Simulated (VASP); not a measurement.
# BeCr3 (I4/mmm) in VASP: single point with PBE

Aim: the single point of BeCr3 with PBE.

All numbers are computed with VASP 6.6.1; they aren't measurements. Logs are shortened: lines on timing, memory, paths and dates and some standing lists are left out, and cuts for length are marked.

## 1. The cell of the first run

The structure is tetragonal, space group I4/mmm (No. 139). The conventional cell has a = 3.465 Å, b = 3.465 Å, c = 7.222 Å, α = 90.00°, β = 90.00°, γ = 90.00°. Cr (site symmetry -4m2) is surrounded by 8 Cr at 2.45 to 2.50 Å and 4 Be at 2.50 Å. Cr (site symmetry 4/mmm) is surrounded by 4 Be at 2.45 Å and 8 Cr at 2.50 Å. Be (site symmetry 4/mmm) is surrounded by 12 Cr at 2.45 to 2.50 Å.

The cell comes from a database or a generator and needn't be the stable form of this composition.

## 2. Single point, PBE, collinear spin, typed start (Ti replaced by Cr, lengths x 0.934, strained and moved within the space group)

INCAR

```
SYSTEM = BeCr3
PREC     = Accurate       ! precision mode
ENCUT    = 520            ! plane-wave cutoff, eV
EDIFF    = 1E-7           ! SCF threshold, eV
ISMEAR   = 0              ! smearing method
SIGMA    = 0.1            ! smearing width, eV
LREAL    = .False.        ! projectors in reciprocal space
LASPH    = .True.         ! aspherical terms in the spheres
NELM     = 150            ! most SCF steps
ALGO     = Normal         ! electronic algorithm
ISIF     = 2              ! what is computed and relaxed
LWAVE    = .False.        ! write WAVECAR
LCHARG   = .False.        ! write CHGCAR
ISPIN    = 2              ! spin polarisation
MAGMOM   = 3 3 3 0        ! initial moments
LORBIT   = 11             ! projections on sites
LMAXMIX  = 4              ! l up to which the mixer works
GGA      = PE             ! functional
NBANDS   = 31             ! bands
```

KPOINTS

```
Automatic mesh
0
Gamma
  8 8 8
  0 0 0
```

POSCAR

```
BeCr3
1.0
   -1.7323324620      1.7323324620      3.6109420382
    1.7323324620     -1.7323324620      3.6109420382
    1.7323324620      1.7323324620     -3.6109420382
Cr Be
3 1
Direct
    0.7500000000      0.2500000000      0.5000000000
    0.2500000000      0.7500000000      0.5000000000
    0.5000000000      0.5000000000      0.0000000000
    0.0000000000      0.0000000000      0.0000000000
```

Potentials or basis: VASP PAW PBE potentials, release 64 (Cr_pv, Be).

Run with:

```
> cat potpaw_PBE.64/Cr_pv/POTCAR potpaw_PBE.64/Be/POTCAR > POTCAR
> mpirun -np 1 vasp_std > vasp.out
```

OUTCAR:

```text
SYSTEM = BeCr3
   PREC = Accurate
   ENCUT = 520
   EDIFF = 1E-7
   ISMEAR = 0
   LREAL = .False.
   LASPH = .True.
   NELM = 150
   ISIF = 2
   ISPIN = 2
   LORBIT = 11
   GGA = PE

 ion  position               nearest neighbor table
   1  0.750  0.250  0.500-   2 2.45   2 2.45   2 2.45   2 2.45   4 2.50   3 2.50   4 2.50   4 2.50
                             3 2.50   3 2.50   4 2.50   3 2.50
   2  0.250  0.750  0.500-   1 2.45   1 2.45   1 2.45   1 2.45   4 2.50   3 2.50   4 2.50   3 2.50
                             4 2.50   4 2.50   3 2.50   3 2.50
   3  0.500  0.500  0.000-   4 2.45   4 2.45   4 2.45   4 2.45   2 2.50   1 2.50   2 2.50   1 2.50
                             2 2.50   2 2.50   1 2.50   1 2.50
   4  0.000  0.000  0.000-   3 2.45   3 2.45   3 2.45   3 2.45   2 2.50   1 2.50   2 2.50   2 2.50
                             1 2.50   1 2.50   2 2.50   1 2.50

  LATTYP: Found a body centered tetragonal cell.
 ALAT       =     3.4646649240
 C/A-ratio  =     2.0844394003

  Lattice vectors:

 A1 = (  -1.7323324620,   1.7323324620,   3.6109420382)
 A2 = (   1.7323324620,  -1.7323324620,   3.6109420382)
 A3 = (   1.7323324620,   1.7323324620,  -3.6109420382)

Analysis of symmetry for initial positions (statically):
=====================================================================
 Subroutine PRICEL returns:
 Original cell was already a primitive cell.

 Routine SETGRP: Setting up the symmetry group for a
 body centered tetragonal supercell.

 Subroutine GETGRP returns: Found 16 space group operations
 (whereof 16 operations were pure point group operations)
 out of a pool of 16 trial point group operations.

The static configuration has the point symmetry D_4h.

Analysis of symmetry for dynamics (positions and initial velocities):
=====================================================================
 Subroutine PRICEL returns:
 Original cell was already a primitive cell.

 Routine SETGRP: Setting up the symmetry group for a
 body centered tetragonal supercell.

 Subroutine GETGRP returns: Found 16 space group operations
 (whereof 16 operations were pure point group operations)
 out of a pool of 16 trial point group operations.

The dynamic configuration has the point symmetry D_4h.

Analysis of structural, dynamic, and magnetic symmetry:
=====================================================================
 Subroutine PRICEL returns:
 Original cell was already a primitive cell.

 Routine SETGRP: Setting up the symmetry group for a
 body centered tetragonal supercell.

 Subroutine GETGRP returns: Found 16 space group operations
 (whereof 16 operations were pure point group operations)
 out of a pool of 16 trial point group operations.

The overall configuration has the point symmetry D_4h.

 Subroutine INISYM returns: Found 16 space group operations
 (whereof 16 operations are pure point group operations),
 and found     1 'primitive' translations

----------------------------------------------------------------------------------------

                                     Primitive cell

  volume of cell :      43.3454

  direct lattice vectors                    reciprocal lattice vectors
    -1.732332462  1.732332462  3.610942038     0.000000000  0.288628200  0.138468022
     1.732332462 -1.732332462  3.610942038     0.288628200  0.000000000  0.138468022
     1.732332462  1.732332462 -3.610942038     0.288628200  0.288628200  0.000000000

  length of vectors
     4.363582693  4.363582693  4.363582693     0.320124399  0.320124399  0.408181915

  position of ions in fractional coordinates (direct lattice)
     0.750000000  0.250000000  0.500000000
     0.250000000  0.750000000  0.500000000
     0.500000000  0.500000000  0.000000000
     0.000000000  0.000000000  0.000000000

  ion indices of the primitive-cell ions
   primitive index   ion index
                 1           1
                 2           2
                 3           3
                 4           4

----------------------------------------------------------------------------------------

 KPOINTS: Automatic mesh

Automatic generation of k-mesh.
 Grid dimensions read from file:
 generate k-points for:    8    8    8

 Generating k-lattice:

[... 21 lines left out ...]
  0.375000  0.000000  0.000000      8.000000
  0.500000  0.000000  0.000000      4.000000
  0.125000  0.125000  0.000000      8.000000
[... 16 lines left out ...]
  0.250000  0.125000  0.125000     16.000000
  0.375000  0.125000  0.125000      8.000000
 [... further k-points ...]
   k-points           NKPTS =     59   k-points in BZ     NKDIM =     59   number of bands    NBANDS=     31
   number of dos      NEDOS =    301   number of ions     NIONS =      4
   total plane-waves  NPLWV =  32768
   dimension x,y,z NGX =    32 NGY =   32 NGZ =   32
   dimension x,y,z NGXF=    64 NGYF=   64 NGZF=   64
   ions per type =               3   1
   NGX,Y,Z   is equivalent  to a cutoff of  12.19, 12.19, 12.19 a.u.
   NGXF,Y,Z  is equivalent  to a cutoff of  24.38, 24.38, 24.38 a.u.
 SYSTEM =  BeCr3
   PREC   = accura    normal or accurate (medium, high low for compatibility)
   ISTART =      0    job   : 0-new  1-cont  2-samecut
   ICHARG =      2    charge: 1-file 2-atom 10-const
   ISPIN  =      2    spin polarized calculation?
   LNONCOLLINEAR =      F non collinear calculations
   LSORBIT =      F    spin-orbit coupling
   LASPH  =      T    aspherical Exc in radial PAW
   ENCUT  =  520.0 eV  38.22 Ry    6.18 a.u.   8.11  8.11  8.11*2*pi/ulx,y,z
   NELM   =    150;   NELMIN=  2; NELMDL= -5     # of ELM steps
   EDIFF  = 0.1E-06   stopping-criterion for ELM
   LREAL  =      F    real-space projection
   EDIFFG = 0.1E-05   stopping-criterion for IOM
   NSW    =      0    number of steps for IOM
   IBRION =     -1    ionic relax: 0-MD 1-quasi-New 2-CG
   NFREE  =      0    steps in history (QN), initial steepest desc. (CG)
   ISIF   =      2    stress and relaxation
   ISYM   =      2    0-nonsym 1-usesym 2-fastsym
   POTIM  = 0.5000    time-step for ionic-motion
   TEBEG  =    0.0;   TEEND  =   0.0 temperature during run
   PSTRESS=    0.0 pullay stress
   NELECT =      38.0000    total number of electrons
   NUPDOWN=      -1.0000    fix difference up-down
   EMIN   =  10.00;   EMAX   =-10.00  energy-range for DOS
   EFERMI =   0.00;   METHOD = LEGACY
   ISMEAR =     0;   SIGMA  =   0.10  broadening in eV -4-tet -1-fermi 0-gaus
   EFERMI_NEDOS =   21; number of points for ismear=-14 and -15
   IALGO  =     38    algorithm
   IMIX   =      4    mixing-type and parameters
     AMIX     =   0.40;   BMIX     =  1.00
     AMIX_MAG =   1.60;   BMIX_MAG =  1.00
  volume/ion in A,a.u.               =      10.84        73.13
  Fermi-wavevector in a.u.,A,eV,Ry     =   1.566829  2.960878 33.401680  2.454954
  Thomas-Fermi vector in A             =   2.669099
   LORBIT       =     11    0 simple, 1 ext, 2 COOP (PROOUT), +10 PAW based schemes
   GGA     = PE    functional components
   LHFCALC =     F    Hartree Fock is set to
   AEXX    =    0.0000 exact exchange contribution
   IVDW    =     0    specifies the selected vdW correction
   LEPSILON=     F    determine dielectric tensor
   LRPA    =     F    only Hartree local field effects (RPA)
 spin polarized calculation
 Gauss-broadening in eV      SIGMA  =   0.10
  energy-cutoff  :      520.00
  volume of cell :       43.35
 maximum number of plane-waves:      1186
   NGX = 17   NGY = 17   NGZ = 17

 number of electron      37.9999994 magnetization       0.2441137

 Free energy of the ion-electron system (eV)
  ---------------------------------------------------
  ext. energy  EPLUGINS =         0.00000000
  ---------------------------------------------------
  free energy    TOTEN  =       -31.61145679 eV

  energy without entropy =      -31.59365926  energy(sigma->0) =      -31.60255803

 E-fermi :   9.7146     XC(G=0): -12.9792

 val. band max:        9.7136340618   @ k =  -0.3750  -0.3750   0.2500
 cond. band min:       9.7192911096   @ k =   0.3750   0.0000   0.0000
 fundamental gap:      0.0056570478
 Fermi energy:         9.7146000320

 spin component 1

 k-point     1 :       0.0000    0.0000    0.0000
  band No.  band energies     occupation
      1     -33.4891      1.00000
      2     -33.4439      1.00000
      3     -33.4439      1.00000
      4     -33.2271      1.00000
      5     -33.2271      1.00000
      6     -33.0167      1.00000
[... 805 lines left out ...]
     30      17.0945      0.00000
     31      17.1493      0.00000

 [... further k-points ...]

 spin component 2

 k-point     1 :       0.0000    0.0000    0.0000
  band No.  band energies     occupation
      1     -33.4316      1.00000
      2     -33.4316      1.00000
      3     -33.4291      1.00000
      4     -33.0123      1.00000
      5     -33.0123      1.00000
      6     -33.0092      1.00000
[... 805 lines left out ...]
     30      17.1640      0.00000
     31      17.1901      0.00000

 [... further k-points ...]

------------------------ aborting loop because EDIFF is reached ----------------------------------------

  FORCE on cell =-STRESS in cart. coord.  units (eV):
  Direction    XX          YY          ZZ          XY          YZ          ZX
  --------------------------------------------------------------------------------------
  -------------------------------------------------------------------------------------
  Total       -0.3141215     -0.3141215      1.4027072      0.0000000      0.0000000     -0.0000000
  in kB      -11.6108819    -11.6108819     51.8483120      0.0000000      0.0000000     -0.0000000
  external PRESSURE =       9.5421828 kB  Pullay stress =       0.0000000 kB

 VOLUME and BASIS-vectors are now :
 -----------------------------------------------------------------------------
  energy-cutoff  :      520.00
  volume of cell :       43.35
      direct lattice vectors                 reciprocal lattice vectors
    -1.732332462  1.732332462  3.610942038     0.000000000  0.288628200  0.138468022
     1.732332462 -1.732332462  3.610942038     0.288628200  0.000000000  0.138468022
     1.732332462  1.732332462 -3.610942038     0.288628200  0.288628200  0.000000000

 POSITION                                       TOTAL-FORCE (eV/Angst)
 -----------------------------------------------------------------------------------
      0.00000      1.73233      1.80547        -0.000000      0.000000      0.000000
      1.73233      0.00000      1.80547         0.000000     -0.000000     -0.000000
      0.00000      0.00000      3.61094         0.000000     -0.000000      0.000000
      0.00000      0.00000      0.00000         0.000000     -0.000000      0.000000
 -----------------------------------------------------------------------------------
    total drift:                               -0.000000     -0.000000      0.000000

  FREE ENERGIE OF THE ION-ELECTRON SYSTEM (eV)
  ---------------------------------------------------
  free  energy   TOTEN  =       -31.6114567915 eV

  energy  without entropy=      -31.5936592635  energy(sigma->0) =      -31.60255803

 total charge

# of ion       s       p       d       tot
------------------------------------------
    1        0.437   6.377   4.251  11.064
    2        0.437   6.377   4.251  11.064
    3        0.419   6.380   4.245  11.043
    4        0.447   0.708   0.000   1.155
--------------------------------------------------
tot          1.740  19.841  12.747  34.328

 magnetization (x)

# of ion       s       p       d       tot
------------------------------------------
    1       -0.001  -0.001   0.011   0.010
    2       -0.001  -0.001   0.011   0.010
    3        0.003   0.004   0.216   0.223
    4       -0.001  -0.003   0.000  -0.004
--------------------------------------------------
tot          0.001  -0.000   0.238   0.239
```

It took 1.8 min on 1 thread of Intel Xeon Platinum 8488C (Sapphire Rapids), shared host; peak memory 0.27 GiB.

What came out:

- Free energy: -31.6115 eV
- Pressure: 1.0 GPa
- Band gap on the k mesh: none (metal or under the smearing width)
- Net moment: 0.24 μB per cell
- Site moments: Cr +0.01, +0.22; Be -0.00 μB
- Valence electrons inside the program's atomic spheres: Cr 11.06, 11.04; Be 1.16
